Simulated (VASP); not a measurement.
Here is a VASP 6.6.1 calculation.

The input INCAR:

```
PREC = Accurate ; ENCUT = 600
EDIFF = 1E-6 ; ISMEAR = -1
SIGMA = 0.1 ; LREAL = F
LASPH = T ; NELM = 80
ALGO = Normal ; ISIF = 3
LWAVE = F ; LCHARG = F
GGA = PE ; IBRION = 2
NSW = 60 ; EDIFFG = -0.01
PSTRESS = 50.0
```

Contents of KPOINTS:

```
regular mesh
0
Gamma
  7 7 9
```

The input POSCAR:

```
TiRh
1.0
    4.1436720000      0.0000000000      0.0000000000
    0.0000000000      4.1436720000      0.0000000000
    0.0000000000      0.0000000000      3.3304280000
Rh Ti
2 2
Direct
    0.0000000000      0.0000000000      0.0000000000
    0.5000000000      0.5000000000      0.0000000000
    0.0000000000      0.5000000000      0.5000000000
    0.5000000000      0.0000000000      0.5000000000
```

Potentials or basis: VASP PAW PBE potentials, release 64 (Rh_pv, Ti_sv).

Launch:

```bash
$ cat potpaw_PBE.64/Rh_pv/POTCAR potpaw_PBE.64/Ti_sv/POTCAR > POTCAR
$ mpirun -np 1 vasp_std > vasp.out
```

Task: Predict the relaxed volume.

Result: 14.61 Å³/atom.

Task: Predict the relaxed cell.

Result: a = 4.157 Å, b = 4.157 Å, c = 3.382 Å, α = 90.00°, β = 90.00°, γ = 90.00°.

Task: Predict the band gap on the k mesh.

Result: None (metal or under the smearing width).

Final structure:
```xyz
4
Lattice="4.1573 0.0000 0.0000 0.0000 4.1573 0.0000 0.0000 0.0000 3.3815" Properties=species:S:1:pos:R:3 pbc="T T T"
Rh    0.0000    0.0000    0.0000
Rh    2.0786    2.0786    0.0000
Ti    0.0000    2.0786    1.6908
Ti    2.0786    0.0000    1.6908
```

Caveat: the cell is relaxed towards a set pressure, so the enthalpy falls and the energy may rise. PBE usually gives volumes a little too large and moduli too small.

The PBE cell relaxation behind this (4 atoms in its input) needed 6.9 min (wall time) on one MPI rank of Intel Xeon Platinum 8375C (Ice Lake). The host was shared with other jobs.
